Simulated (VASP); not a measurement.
# ScIr3 (Pm-3m) in VASP: further runs, part 2 of 2

VASP 6.6.1. Earlier steps stand in the parts before.

### 3 Single point, PBEsol

This run uses another cell than the first one, of 14.30 Å³/atom, 1.030 times its volume.

The input, INCAR:

```
SYSTEM = ScIr3
PREC     = Accurate       ! precision mode
ENCUT    = 520            ! plane-wave cutoff, eV
EDIFF    = 1E-6           ! SCF threshold, eV
ISMEAR   = 1              ! smearing method
SIGMA    = 0.15           ! smearing width, eV
LREAL    = .False.        ! projectors in reciprocal space
LASPH    = .True.         ! aspherical terms in the spheres
NELM     = 80             ! most SCF steps
ALGO     = Normal         ! electronic algorithm
ISIF     = 2              ! what is computed and relaxed
LWAVE    = .False.        ! write WAVECAR
LCHARG   = .True.         ! write CHGCAR
GGA      = PS             ! functional
LELF     = .True.         ! ELF
LVHAR    = .True.       
NBANDS   = 27             ! bands
```

The input, KPOINTS:

```
regular mesh
0
Gamma
  7 7 7
  0 0 0
```

The input, POSCAR:

```
ScIr3
1.0
    3.8526833813      0.0000000000      0.0000000000
    0.0000000000      3.8526833813      0.0000000000
    0.0000000000      0.0000000000      3.8526833813
Sc Ir
1 3
Direct
    0.0000000000      0.0000000000      0.0000000000
    0.0000000000      0.5000000000      0.5000000000
    0.5000000000      0.5000000000      0.0000000000
    0.5000000000      0.0000000000      0.5000000000
```

Potentials or basis: VASP PAW PBE potentials, release 64 (Sc_sv, Ir).

Run with:

```sh
> cat potpaw_PBE.64/Sc_sv/POTCAR potpaw_PBE.64/Ir/POTCAR > POTCAR
> mpirun -np 1 vasp_std > vasp.out
```

It took 32 s on 1 thread of Intel Xeon Platinum 8259CL at 2.50GHz (Skylake/Cascade Lake), shared host; peak memory 0.18 GiB.

It converged, with:

| Quantity | Value |
| --- | --- |
| Free energy | -38.3868 eV |
| Pressure | 10.9 GPa |
| Band gap on the k mesh | zero (band 19 reaches 10.97 eV, above the bottom of band 20 at 8.38 eV) |

Levels at points of the mesh, in eV from the Fermi level:
```tsv
k point	band 15	band 16	band 17	band 18	band 19	band 20	band 21	band 22	band 23	band 24
(0.00, 0.00, 0.00)	0.19	0.19	1.66	2.21	2.21	2.21	3.11	3.11	3.11	4.71
```

Caveat: the PAW data sets were made with another functional, which shifts forces and pressure a little; spin-orbit coupling is left out, which moves the levels of the heavy elements.

### 4 Single point, PBEsol

This run uses another cell than the first one, of 14.79 Å³/atom, 1.065 times its volume.

The input, INCAR:

```
PREC = Accurate ; ENCUT = 520
EDIFF = 1E-6 ; ISMEAR = 1
SIGMA = 0.15 ; LREAL = False
LASPH = True ; NELM = 100
ALGO = Normal ; ISIF = 2
LWAVE = False ; LCHARG = True
GGA = PS ; LELF = True
LVHAR = True ; NBANDS = 27
```

The input, KPOINTS:

```
Automatic mesh
0
Gamma
  7 7 7
```

The input, POSCAR:

```
ScIr3
1.0
    3.8963637397      0.0000000000      0.0000000000
    0.0000000000      3.8963637397      0.0000000000
    0.0000000000      0.0000000000      3.8963637397
Sc Ir
1 3
Direct
    0.0000000000      0.0000000000      0.0000000000
    0.0000000000      0.5000000000      0.5000000000
    0.5000000000      0.5000000000      0.0000000000
    0.5000000000      0.0000000000      0.5000000000
```

Run with:

```sh
> cat potpaw_PBE.64/Sc_sv/POTCAR potpaw_PBE.64/Ir/POTCAR > POTCAR
> mpirun -np 1 vasp_std > vasp.out
```

It took 31 s on 1 thread of Intel Xeon Platinum 8259CL at 2.50GHz (Skylake/Cascade Lake), shared host; peak memory 0.18 GiB.

It converged, with:

```
Free energy            : -38.4577 eV
Pressure               : 0.8 GPa
Band gap on the k mesh : zero (band 19 reaches 10.37 eV, above the bottom of band 20 at 7.96 eV)
```

Levels at points of the mesh, in eV from the Fermi level:
```tsv
k point	band 17	band 18	band 19	band 20	band 21	band 22
(0.00, 0.00, 0.00)	1.55	2.08	2.08	2.08	3.00	3.00
```

Caveat: the PAW data sets were made with another functional, which shifts forces and pressure a little; spin-orbit coupling is left out, which moves the levels of the heavy elements.

### 5 Relaxation of cell and atoms, PBEsol

This run uses another cell than the first one, of 15.15 Å³/atom, 1.091 times its volume.

The input, INCAR:

```
PREC     = Accurate       # precision mode
ENCUT    = 600            # plane-wave cutoff, eV
EDIFF    = 1E-7           # SCF threshold, eV
ISMEAR   = 1              # smearing method
SIGMA    = 0.15           # smearing width, eV
LREAL    = False          # projectors in reciprocal space
LASPH    = True           # aspherical terms in the spheres
NELM     = 60             # most SCF steps
ALGO     = Normal         # electronic algorithm
ISIF     = 3              # what is computed and relaxed
LWAVE    = False          # write WAVECAR
LCHARG   = False          # write CHGCAR
GGA      = PS             # functional
IBRION   = 2              # ionic algorithm
NSW      = 100            # ionic steps
EDIFFG   = -0.01          # ionic threshold
```

KPOINTS is that of step 4.

The input, POSCAR:

```
ScIr3
1.0
    3.9276700000      0.0000000000      0.0000000000
    0.0000000000      3.9276700000      0.0000000000
    0.0000000000      0.0000000000      3.9276700000
Sc Ir
1 3
Direct
    0.0000000000      0.0000000000      0.0000000000
    0.0000000000      0.5000000000      0.5000000000
    0.5000000000      0.5000000000      0.0000000000
    0.5000000000      0.0000000000      0.5000000000
```

Run with:

```sh
> cat potpaw_PBE.64/Sc_sv/POTCAR potpaw_PBE.64/Ir/POTCAR > POTCAR
> mpirun -np 1 vasp_std > vasp.out
```

Run time: 87 s. Hardware: 1 thread of Intel Xeon Platinum 8259CL at 2.50GHz (Skylake/Cascade Lake), shared host; peak memory 0.2 GiB.

The run converged. Its results:

| Item | Value |
| --- | --- |
| Free energy | -38.4589 eV |
| Relaxed volume | 14.83 Å³/atom |
| Relaxed cell | a = 3.900 Å, b = 3.900 Å, c = 3.900 Å, α = 90.00°, β = 90.00°, γ = 90.00° |
| Space group after relaxing (to 0.05 Å) | Pm-3m (No. 221) |
| Energy gained by relaxing | 5.5 meV/atom |
| Ionic steps | 4 |
| Pressure after relaxing | 0.0 GPa |
| Band gap on the k mesh | zero (band 19 reaches 10.32 eV, above the bottom of band 20 at 7.92 eV) |

Step by step:
| step | energy change (eV) | largest force (eV/Å) | pressure (GPa) | volume (Å³) |
| --- | --- | --- | --- | --- |
| 1 | 0.0000 | 0.0000 | -5.45 | 60.59 |
| 2 | 0.1364 | 0.0000 | 16.98 | 56.19 |
| 3 | -0.0218 | 0.0000 | -0.11 | 59.36 |
| 4 | -0.0218 | 0.0000 | 0.00 | 59.34 |

Final structure:
```yaml
crystal:
  lattice:
    - [3.90036, 0.00000, 0.00000]
    - [0.00000, 3.90036, 0.00000]
    - [0.00000, 0.00000, 3.90036]
  atoms:
    - { symbol: Sc, position: [0.00000, 0.00000, 0.00000] }
    - { symbol: Ir, position: [0.00000, 0.50000, 0.50000] }
    - { symbol: Ir, position: [0.50000, 0.50000, 0.00000] }
    - { symbol: Ir, position: [0.50000, 0.00000, 0.50000] }
```

Levels at points of the mesh, in eV from the Fermi level:
```tsv
k point	band 17	band 18	band 19	band 20	band 21	band 22
(0.00, 0.00, 0.00)	1.55	2.06	2.06	2.06	3.00	3.00
```

Caveat: the PAW data sets were made with another functional, which shifts forces and pressure a little; spin-orbit coupling is left out, which moves the levels of the heavy elements.

### 6 Relaxation of cell and atoms, PBEsol, target pressure 10 GPa, at which the enthalpy is minimised

This run uses another cell than the first one, of 15.15 Å³/atom, 1.091 times its volume.

The input, INCAR:

```
PREC = Accurate
ENCUT = 600
EDIFF = 1E-7
ISMEAR = 1
SIGMA = 0.15
LREAL = False
LASPH = True
NELM = 60
ALGO = Normal
ISIF = 3
LWAVE = False
LCHARG = False
GGA = PS
IBRION = 2
NSW = 100
EDIFFG = -0.01
PSTRESS = 100.0
```

KPOINTS is that of step 5.

POSCAR is that of step 5.

Potentials or basis: VASP PAW PBE potentials, release 64 (Sc_sv, Ir).

Run with:

```sh
> cat potpaw_PBE.64/Sc_sv/POTCAR potpaw_PBE.64/Ir/POTCAR > POTCAR
> mpirun -np 1 vasp_std > vasp.out
```

Wall time 1.8 min (1 thread of Intel Xeon Platinum 8259CL at 2.50GHz (Skylake/Cascade Lake), shared host); peak memory 0.21 GiB.

It converged, with:

```yaml
Free_energy: -38.3983 eV
Relaxed_volume: 14.34 Å³/atom
Relaxed_cell: a = 3.856 Å, b = 3.856 Å, c = 3.856 Å, α = 90.00°, β = 90.00°, γ = 90.00°
Space_group_after_relaxing_to_0.05_Å: Pm-3m (No. 221)
Energy_change_on_relaxing_the_enthalpy_is_what_falls: +9.7 meV/atom
Ionic_steps: 5
Pressure_after_relaxing: 10.1 GPa
Band_gap_on_the_k_mesh: zero (band 19 reaches 10.91 eV, above the bottom of band 20 at 8.34 eV)
```

The path:
```
step  energy change (eV)  largest force (eV/Å)  pressure (GPa)  volume (Å³)
   1              0.0000                0.0000           -5.45        60.59
   2              2.3645                0.0000           86.43        48.67
   3              0.0253                0.0000            8.84        57.58
   4              0.0349                0.0000            9.76        57.41
   5              0.0388                0.0000           10.10        57.35
```

Final structure:
```
Sc Ir
1.0
     3.85631    0.00000    0.00000
     0.00000    3.85631    0.00000
     0.00000    0.00000    3.85631
Sc Ir
1 3
Direct
  0.00000 0.00000 0.00000
  0.00000 0.50000 0.50000
  0.50000 0.50000 0.00000
  0.50000 0.00000 0.50000
```

Levels at points of the mesh, in eV from the Fermi level:
```
           k point  band 16  band 17  band 18  band 19  band 20  band 21  band 22  band 23
(0.00, 0.00, 0.00)     0.19     1.65     2.20     2.20     2.20     3.10     3.10     3.10
```

Caveat: the cell is relaxed towards a set pressure, so the enthalpy falls and the energy may rise; the PAW data sets were made with another functional, which shifts forces and pressure a little; spin-orbit coupling is left out, which moves the levels of the heavy elements.

### 7 Overview

| task | cell | cutoff (eV) | gap on the mesh (eV) | pressure (GPa) |
| --- | --- | --- | --- | --- |
| single point | a = 3.815 Å, 4 atoms | 520 | none | 21.1 |
| single point | a = 3.853 Å, 4 atoms | 520 | none | 10.9 |
| single point | a = 3.896 Å, 4 atoms | 520 | none | 0.8 |
| relaxation of cell and atoms | relaxed from a = 3.928 Å, 4 atoms | 600 | none | 0.0 |
| relaxation of cell and atoms | relaxed to 10 GPa from a = 3.928 Å, 4 atoms | 600 | none | 10.1 |

Alike in all rows: level PBEsol; potentials or basis VASP PAW PBE potentials, release 64 (Sc_sv, Ir); no spin polarisation; k mesh 7 × 7 × 7; smearing methfessel-paxton 0.15 eV.

Caveats: the PAW data sets were made with another functional, which shifts forces and pressure a little; spin-orbit coupling is left out, which moves the levels of the heavy elements; the cell is relaxed towards a set pressure, so the enthalpy falls and the energy may rise (some runs).

Absolute energies hang on the potentials; compare differences alone.
